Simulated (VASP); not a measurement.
## VASP inputs for KNaCl₂ (strained database structure)

INCAR

```
ISIF = 2
NBANDS = 23
GGA = PE
LCHARG = .FALSE.
LWAVE = .FALSE.
NELM = 120
PREC = Accurate
EDIFF = 1E-7
LASPH = .TRUE.
ISMEAR = -1
NSW = 0
LREAL = .FALSE.
ENCUT = 520
IBRION = -1
SIGMA = 0.02
```

KPOINTS

```
KPOINTS created by Atomic Simulation Environment
0
Gamma
8 8 8
0 0 0
```

KPOINTS_OPT

```
special points
8
Reciprocal
0.0000000000 0.0000000000 0.0000000000 1
0.5000000000 0.5000000000 0.5000000000 1
0.8131414198 0.1868585802 0.5000000000 1
0.5000000000 -0.1868585802 0.1868585802 1
0.5000000000 0.0000000000 0.0000000000 1
0.3434292901 -0.3434292901 0.0000000000 1
0.6565707099 0.0000000000 0.3434292901 1
0.5000000000 0.0000000000 0.5000000000 1
```

POSCAR

```
K  Na Cl
 1.0000000000000000
     2.0501634714827399    1.1836624321266318    6.8013244818029008
    -2.0501634714827399    1.1836624321266318    6.8013244818029008
     0.0000000000000000   -2.3673248643032632    6.8013244817941985
 K   Na  Cl
   1   1   2
Cartesian
 -0.0000000000000001 -0.0000000000249999 10.2019867226999992
  0.0000000000000000  0.0000000000000000 -0.0000000000000000
 -0.0000000000000001 -0.0000000000370136 15.1047778511564559
 -0.0000000000000000 -0.0000000000129855  5.2991955942435407
```

VASP ran with the recommended PBE PAW datasets (30 valence electrons in the cell).

Question: Predict the results.

Answer: gap between bands v and c 5.32 eV; least direct gap 5.32 eV; pressure 2.7 GPa.

Band v is the last that the valence electrons fill when counted band by band, and c is the next. Levels in eV from the top of v:

```csv
point,v−1,v,c,c+1
Γ,-0.02,0.00,5.32,7.52
T,-0.18,-0.18,6.70,6.75
H_2,-0.39,-0.33,7.92,8.06
H_0,-0.39,-0.33,7.92,8.06
L,-0.37,-0.24,7.13,8.24
S_0,-0.41,-0.33,7.94,8.16
S_2,-0.41,-0.33,7.94,8.16
F,-0.40,-0.35,6.75,7.64
```

Run time: the PBE single point behind this (4 atoms in its input) took 5.8 min of wall time on one MPI rank of Intel Xeon Platinum 8488C. The command was `mpirun -np 1 vasp_std`. The host was shared with other jobs.
